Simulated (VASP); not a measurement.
# Zr2AlC (P6_3/mmc) in VASP: single point with PBEsol

Aim: the single point of Zr2AlC with PBEsol.

All numbers are computed with VASP 6.6.1; they aren't measurements. Logs are shortened: lines on timing, memory, paths and dates and some standing lists are left out, and cuts for length are marked.

## 1. The cell of the first run

The structure is hexagonal, space group P6_3/mmc (No. 194). The conventional cell has a = 3.290 Å, b = 3.290 Å, c = 14.518 Å, α = 90.00°, β = 90.00°, γ = 120.00°. Within 3.3 Å of Zr (site symmetry 3m) lie 3 C at 2.28 Å and 3 Al at 3.04 Å and 9 Zr at 3.15 to 3.29 Å. Within 4.1 Å of Al (site symmetry -6m2) lie 6 Zr at 3.04 Å and 6 Al at 3.29 Å and 6 C at 4.10 Å. C (site symmetry -3m) has 6 Zr at 2.28 Å within 3.0 Å.

## 2. Single point, PBEsol

File INCAR:

```
PREC     = Accurate       # precision mode
ENCUT    = 600            # plane-wave cutoff, eV
EDIFF    = 1E-6           # SCF threshold, eV
ISMEAR   = 0              # smearing method
SIGMA    = 0.1            # smearing width, eV
LREAL    = False          # projectors in reciprocal space
LASPH    = True           # aspherical terms in the spheres
NELM     = 120            # most SCF steps
ALGO     = Normal         # electronic algorithm
ISIF     = 2              # what is computed and relaxed
LWAVE    = False          # write WAVECAR
LCHARG   = True           # write CHGCAR
GGA      = PS             # functional
LELF     = True           # ELF
LVHAR    = True         
NBANDS   = 41             # bands
GGA_COMPAT= False
```

File KPOINTS:

```
regular mesh
0
Gamma
  12 12 4
```

File POSCAR:

```
Zr2AlC
1.0
    3.2896928896      0.0000000000      0.0000000000
   -1.6448464448      2.8489576130      0.0000000000
    0.0000000000      0.0000000000     14.5179839816
Zr Al C
4 2 2
Direct
    0.3333333333      0.6666666667      0.0863401567
    0.6666666667      0.3333333333      0.5863401567
    0.6666666667      0.3333333333      0.9136598433
    0.3333333333      0.6666666667      0.4136598433
    0.3333333333      0.6666666667      0.7500000000
    0.6666666667      0.3333333333      0.2500000000
    0.0000000000      0.0000000000      0.0000000000
    0.0000000000      0.0000000000      0.5000000000
```

Potentials or basis: VASP PAW PBE potentials, release 64 (Zr_sv, Al, C).

Started as:

```sh
> cat potpaw_PBE.64/Zr_sv/POTCAR potpaw_PBE.64/Al/POTCAR potpaw_PBE.64/C/POTCAR > POTCAR
> mpirun -np 1 vasp_std > vasp.out
```

OUTCAR:

```text
PREC = Accurate
   ENCUT = 600
   EDIFF = 1E-6
   ISMEAR = 0
   LREAL = False
   LASPH = True
   NELM = 120
   ISIF = 2
   GGA = PS

 ion  position               nearest neighbor table
   1  0.333  0.667  0.086-   7 2.28   7 2.28   7 2.28   6 3.04   6 3.04   6 3.04   3 3.15   3 3.15
                             3 3.15
   2  0.667  0.333  0.586-   8 2.28   8 2.28   8 2.28   5 3.04   5 3.04   5 3.04   4 3.15   4 3.15
                             4 3.15
   3  0.667  0.333  0.914-   7 2.28   7 2.28   7 2.28   5 3.04   5 3.04   5 3.04   1 3.15   1 3.15
                             1 3.15
   4  0.333  0.667  0.414-   8 2.28   8 2.28   8 2.28   6 3.04   6 3.04   6 3.04   2 3.15   2 3.15
                             2 3.15
   5  0.333  0.667  0.750-   2 3.04   3 3.04   2 3.04   3 3.04   2 3.04   3 3.04
   6  0.667  0.333  0.250-   1 3.04   4 3.04   1 3.04   4 3.04   1 3.04   4 3.04
   7  0.000  0.000  0.000-   1 2.28   3 2.28   1 2.28   3 2.28   3 2.28   1 2.28
   8  0.000  0.000  0.500-   2 2.28   4 2.28   4 2.28   2 2.28   2 2.28   4 2.28

  LATTYP: Found a hexagonal cell.
 ALAT       =     3.2896928896
 C/A-ratio  =     4.4131730434

  Lattice vectors:

 A1 = (   3.2896928896,   0.0000000000,   0.0000000000)
 A2 = (  -1.6448464448,   2.8489576130,   0.0000000000)
 A3 = (   0.0000000000,   0.0000000000,  14.5179839816)

Analysis of symmetry for initial positions (statically):
=====================================================================
 Subroutine PRICEL returns:
 Original cell was already a primitive cell.

 Routine SETGRP: Setting up the symmetry group for a
 hexagonal supercell.

 Subroutine GETGRP returns: Found 24 space group operations
 (whereof 12 operations were pure point group operations)
 out of a pool of 24 trial point group operations.

The static configuration has the point symmetry D_3d.
 The point group associated with its full space group is D_6h.

Analysis of symmetry for dynamics (positions and initial velocities):
=====================================================================
 Subroutine PRICEL returns:
 Original cell was already a primitive cell.

 Routine SETGRP: Setting up the symmetry group for a
 hexagonal supercell.

 Subroutine GETGRP returns: Found 24 space group operations
 (whereof 12 operations were pure point group operations)
 out of a pool of 24 trial point group operations.

The dynamic configuration has the point symmetry D_3d.
 The point group associated with its full space group is D_6h.

 Subroutine INISYM returns: Found 24 space group operations
 (whereof 12 operations are pure point group operations),
 and found     1 'primitive' translations

----------------------------------------------------------------------------------------

                                     Primitive cell

  volume of cell :     136.0654

  direct lattice vectors                    reciprocal lattice vectors
     3.289692890  0.000000000  0.000000000     0.303979743  0.175502787  0.000000000
    -1.644846445  2.848957613  0.000000000     0.000000000  0.351005573  0.000000000
     0.000000000  0.000000000 14.517983982     0.000000000  0.000000000  0.068880087

  length of vectors
     3.289692890  3.289692890 14.517983982     0.351005573  0.351005573  0.068880087

  position of ions in fractional coordinates (direct lattice)
     0.333333333  0.666666667  0.086340157
     0.666666667  0.333333333  0.586340157
     0.666666667  0.333333333  0.913659843
     0.333333333  0.666666667  0.413659843
     0.333333333  0.666666667  0.750000000
     0.666666667  0.333333333  0.250000000
     0.000000000  0.000000000  0.000000000
     0.000000000  0.000000000  0.500000000

  ion indices of the primitive-cell ions
   primitive index   ion index
                 1           1
                 2           2
                 3           3
                 4           4
                 5           5
                 6           6
                 7           7
                 8           8

----------------------------------------------------------------------------------------

 KPOINTS: regular mesh

Automatic generation of k-mesh.
 Grid dimensions read from file:
 generate k-points for:   12   12    4

 Generating k-lattice:

  Cartesian coordinates                     Fractional coordinates (reciprocal lattice)
     0.025331645  0.014625232  0.000000000     0.083333333 -0.000000000  0.000000000
     0.000000000  0.029250464  0.000000000     0.000000000  0.083333333  0.000000000
     0.000000000  0.000000000  0.017220022     0.000000000  0.000000000  0.250000000

  Length of vectors
     0.029250464  0.029250464  0.017220022

  Shift w.r.t. Gamma in fractional coordinates (k-lattice)
     0.000000000  0.000000000  0.000000000

 Subroutine IBZKPT returns following result:
 ===========================================

 Found     57 irreducible k-points:

 Following reciprocal coordinates:
            Coordinates               Weight
  0.000000  0.000000  0.000000      1.000000
  0.083333 -0.000000  0.000000      6.000000
  0.166667  0.000000  0.000000      6.000000
  0.250000  0.000000  0.000000      6.000000
  0.333333  0.000000  0.000000      6.000000
  0.416667  0.000000  0.000000      6.000000
[... 16 lines left out ...]
  0.250000  0.000000  0.250000     12.000000
  0.333333  0.000000  0.250000     12.000000
 [... further k-points ...]
   k-points           NKPTS =     57   k-points in BZ     NKDIM =     57   number of bands    NBANDS=     41
   number of dos      NEDOS =    301   number of ions     NIONS =      8
   total plane-waves  NPLWV =  94080
   dimension x,y,z NGX =    28 NGY =   28 NGZ =  120
   dimension x,y,z NGXF=    56 NGYF=   56 NGZF=  240
   ions per type =               4   2   2
   NGX,Y,Z   is equivalent  to a cutoff of  14.15, 14.15, 13.74 a.u.
   NGXF,Y,Z  is equivalent  to a cutoff of  28.30, 28.30, 27.48 a.u.
 SYSTEM =  unknown system
   PREC   = accura    normal or accurate (medium, high low for compatibility)
   ISTART =      0    job   : 0-new  1-cont  2-samecut
   ICHARG =      2    charge: 1-file 2-atom 10-const
   ISPIN  =      1    spin polarized calculation?
   LNONCOLLINEAR =      F non collinear calculations
   LSORBIT =      F    spin-orbit coupling
   LASPH  =      T    aspherical Exc in radial PAW
   ENCUT  =  600.0 eV  44.10 Ry    6.64 a.u.   6.57  6.57 29.00*2*pi/ulx,y,z
   NELM   =    120;   NELMIN=  2; NELMDL= -5     # of ELM steps
   EDIFF  = 0.1E-05   stopping-criterion for ELM
   LREAL  =      F    real-space projection
   EDIFFG = 0.1E-04   stopping-criterion for IOM
   NSW    =      0    number of steps for IOM
   IBRION =     -1    ionic relax: 0-MD 1-quasi-New 2-CG
   NFREE  =      0    steps in history (QN), initial steepest desc. (CG)
   ISIF   =      2    stress and relaxation
   ISYM   =      2    0-nonsym 1-usesym 2-fastsym
   POTIM  = 0.5000    time-step for ionic-motion
   TEBEG  =    0.0;   TEEND  =   0.0 temperature during run
   PSTRESS=    0.0 pullay stress
   NELECT =      62.0000    total number of electrons
   NUPDOWN=      -1.0000    fix difference up-down
   EMIN   =  10.00;   EMAX   =-10.00  energy-range for DOS
   EFERMI =   0.00;   METHOD = LEGACY
   ISMEAR =     0;   SIGMA  =   0.10  broadening in eV -4-tet -1-fermi 0-gaus
   EFERMI_NEDOS =   21; number of points for ismear=-14 and -15
   IALGO  =     38    algorithm
   IMIX   =      4    mixing-type and parameters
     AMIX     =   0.40;   BMIX     =  1.00
     AMIX_MAG =   1.60;   BMIX_MAG =  1.00
  volume/ion in A,a.u.               =      17.01       114.78
  Fermi-wavevector in a.u.,A,eV,Ry     =   1.259765  2.380610 21.592550  1.587008
  Thomas-Fermi vector in A             =   2.393308
   LORBIT       =      0    0 simple, 1 ext, 2 COOP (PROOUT), +10 PAW based schemes
   GGA     = PS    functional components
   LHFCALC =     F    Hartree Fock is set to
   AEXX    =    0.0000 exact exchange contribution
   IVDW    =     0    specifies the selected vdW correction
   LEPSILON=     F    determine dielectric tensor
   LRPA    =     F    only Hartree local field effects (RPA)
 non-spin polarized calculation
 Gauss-broadening in eV      SIGMA  =   0.10
  energy-cutoff  :      600.00
  volume of cell :      136.07
 maximum number of plane-waves:      4630
 NGX is ok and might be reduce to    28
   NGX = 13   NGY = 13   NGZ = 57

 number of electron      62.0000000 magnetization

 Free energy of the ion-electron system (eV)
  ---------------------------------------------------
  ext. energy  EPLUGINS =         0.00000000
  ---------------------------------------------------
  free energy    TOTEN  =       -69.45673754 eV

  energy without entropy =      -69.44470331  energy(sigma->0) =      -69.45072042

 E-fermi :   8.0924     XC(G=0): -11.1717

 val. band max:        8.0875715638   @ k =   0.2500   0.0833   0.0000
 cond. band min:       8.1021669672   @ k =   0.2500   0.2500   0.0000
 fundamental gap:      0.0145954035
 Fermi energy:         8.0923626705

 k-point     1 :       0.0000    0.0000    0.0000
  band No.  band energies     occupation
      1     -39.9768      2.00000
      2     -39.9767      2.00000
      3     -39.8780      2.00000
      4     -39.8778      2.00000
      5     -18.5206      2.00000
      6     -18.5136      2.00000
[... 33 lines left out ...]
     40      12.1406      0.00000
     41      12.2838      0.00000

 k-point     2 :       0.0833   -0.0000    0.0000
  band No.  band energies     occupation
      1     -39.9704      2.00000
      2     -39.9702      2.00000
      3     -39.8745      2.00000
      4     -39.8743      2.00000
      5     -18.5080      2.00000
      6     -18.5013      2.00000
[... 33 lines left out ...]
     40      11.9519      0.00000
     41      12.0201      0.00000

 k-point     3 :       0.1667    0.0000    0.0000
  band No.  band energies     occupation
      1     -39.9524      2.00000
      2     -39.9523      2.00000
      3     -39.8651      2.00000
      4     -39.8650      2.00000
      5     -18.4755      2.00000
      6     -18.4696      2.00000
[... 33 lines left out ...]
     40      11.9907      0.00000
     41      12.1285      0.00000

 k-point     4 :       0.2500    0.0000    0.0000
  band No.  band energies     occupation
      1     -39.9269      2.00000
      2     -39.9268      2.00000
      3     -39.8531      2.00000
      4     -39.8529      2.00000
      5     -18.4418      2.00000
      6     -18.4374      2.00000
[... 825 lines left out ...]
     40      11.9265      0.00000
     41      12.1744      0.00000

 k-point    23 :       0.2500    0.0000    0.2500
  band No.  band energies     occupation
      1     -39.9269      2.00000
      2     -39.9268      2.00000
      3     -39.8530      2.00000
      4     -39.8529      2.00000
      5     -18.4412      2.00000
      6     -18.4381      2.00000
[... 33 lines left out ...]
     40      11.8806      0.00000
     41      12.1017      0.00000

 k-point    24 :       0.3333    0.0000    0.2500
  band No.  band energies     occupation
      1     -39.8997      2.00000
      2     -39.8996      2.00000
      3     -39.8425      2.00000
      4     -39.8425      2.00000
      5     -18.4448      2.00000
      6     -18.4431      2.00000
[... 33 lines left out ...]
     40      12.0604      0.00000
     41      12.2837      0.00000

 [... further k-points ...]
[... 5 lines left out ...]
  --------------------------------------------------------------------------------------
  -------------------------------------------------------------------------------------
  Total        0.1347395      0.1347395      0.1576701      0.0000000      0.0000000      0.0000000
  in kB        1.5865650      1.5865650      1.8565739      0.0000000      0.0000000      0.0000000
  external PRESSURE =       1.6765679 kB  Pullay stress =       0.0000000 kB

 VOLUME and BASIS-vectors are now :
 -----------------------------------------------------------------------------
  energy-cutoff  :      600.00
  volume of cell :      136.07
      direct lattice vectors                 reciprocal lattice vectors
     3.289692890  0.000000000  0.000000000     0.303979743  0.175502787  0.000000000
    -1.644846445  2.848957613  0.000000000     0.000000000  0.351005573  0.000000000
     0.000000000  0.000000000 14.517983982     0.000000000  0.000000000  0.068880087

 POSITION                                       TOTAL-FORCE (eV/Angst)
 -----------------------------------------------------------------------------------
     -0.00000      1.89931      1.25349        -0.000000      0.000000      0.027515
      1.64485      0.94965      8.51248         0.000000     -0.000000      0.027515
      1.64485      0.94965     13.26450         0.000000      0.000000     -0.027515
     -0.00000      1.89931      6.00551        -0.000000      0.000000     -0.027515
     -0.00000      1.89931     10.88849         0.000000      0.000000     -0.000000
      1.64485      0.94965      3.62950         0.000000      0.000000     -0.000000
      0.00000      0.00000      0.00000         0.000000      0.000000     -0.000000
      0.00000      0.00000      7.25899         0.000000      0.000000     -0.000000
 -----------------------------------------------------------------------------------
    total drift:                               -0.000000      0.000000     -0.000000

  FREE ENERGIE OF THE ION-ELECTRON SYSTEM (eV)
  ---------------------------------------------------
  free  energy   TOTEN  =       -69.4567375391 eV

  energy  without entropy=      -69.4447033093  energy(sigma->0) =      -69.45072042
```

It used 520 s of CPU time on 1 thread of Intel Xeon 8481C, with other jobs on the host.

What came out:

- Free energy: -69.4567 eV
- Pressure: 0.2 GPa
- Largest force: 0.028 eV/Å
- Band gap on the k mesh: zero (bands 31 and 32 overlap by 1.96 eV)

Forces in eV/Å, atoms in the order of the input:
```
Zr   0.000  0.000  0.028
Zr   0.000  0.000  0.028
Zr   0.000  0.000 -0.028
Zr   0.000  0.000 -0.028
Al   0.000  0.000  0.000
Al   0.000  0.000  0.000
C    0.000  0.000  0.000
C    0.000  0.000  0.000
```

Levels at points of the mesh, in eV from the Fermi level:
| k point | band 29 | band 30 | band 31 | band 32 | band 33 | band 34 | band 35 | band 36 |
| --- | --- | --- | --- | --- | --- | --- | --- | --- |
| (0.00, 0.00, 0.00) | 0.36 | 0.95 | 1.28 | 1.28 | 1.32 | 1.32 | 2.70 | 2.70 |
| (0.50, 0.00, 0.00) | -1.46 | -1.38 | -0.44 | -0.35 | 2.16 | 2.84 | 3.00 | 3.10 |
| (0.00, 0.00, 0.50) | 0.71 | 0.71 | 1.30 | 1.30 | 1.30 | 1.30 | 2.77 | 2.77 |
| (0.50, 0.00, 0.50) | -1.38 | -1.38 | -0.40 | -0.40 | 2.59 | 2.59 | 3.09 | 3.09 |

Caveat: the PAW data sets were made with another functional, which shifts forces and pressure a little.
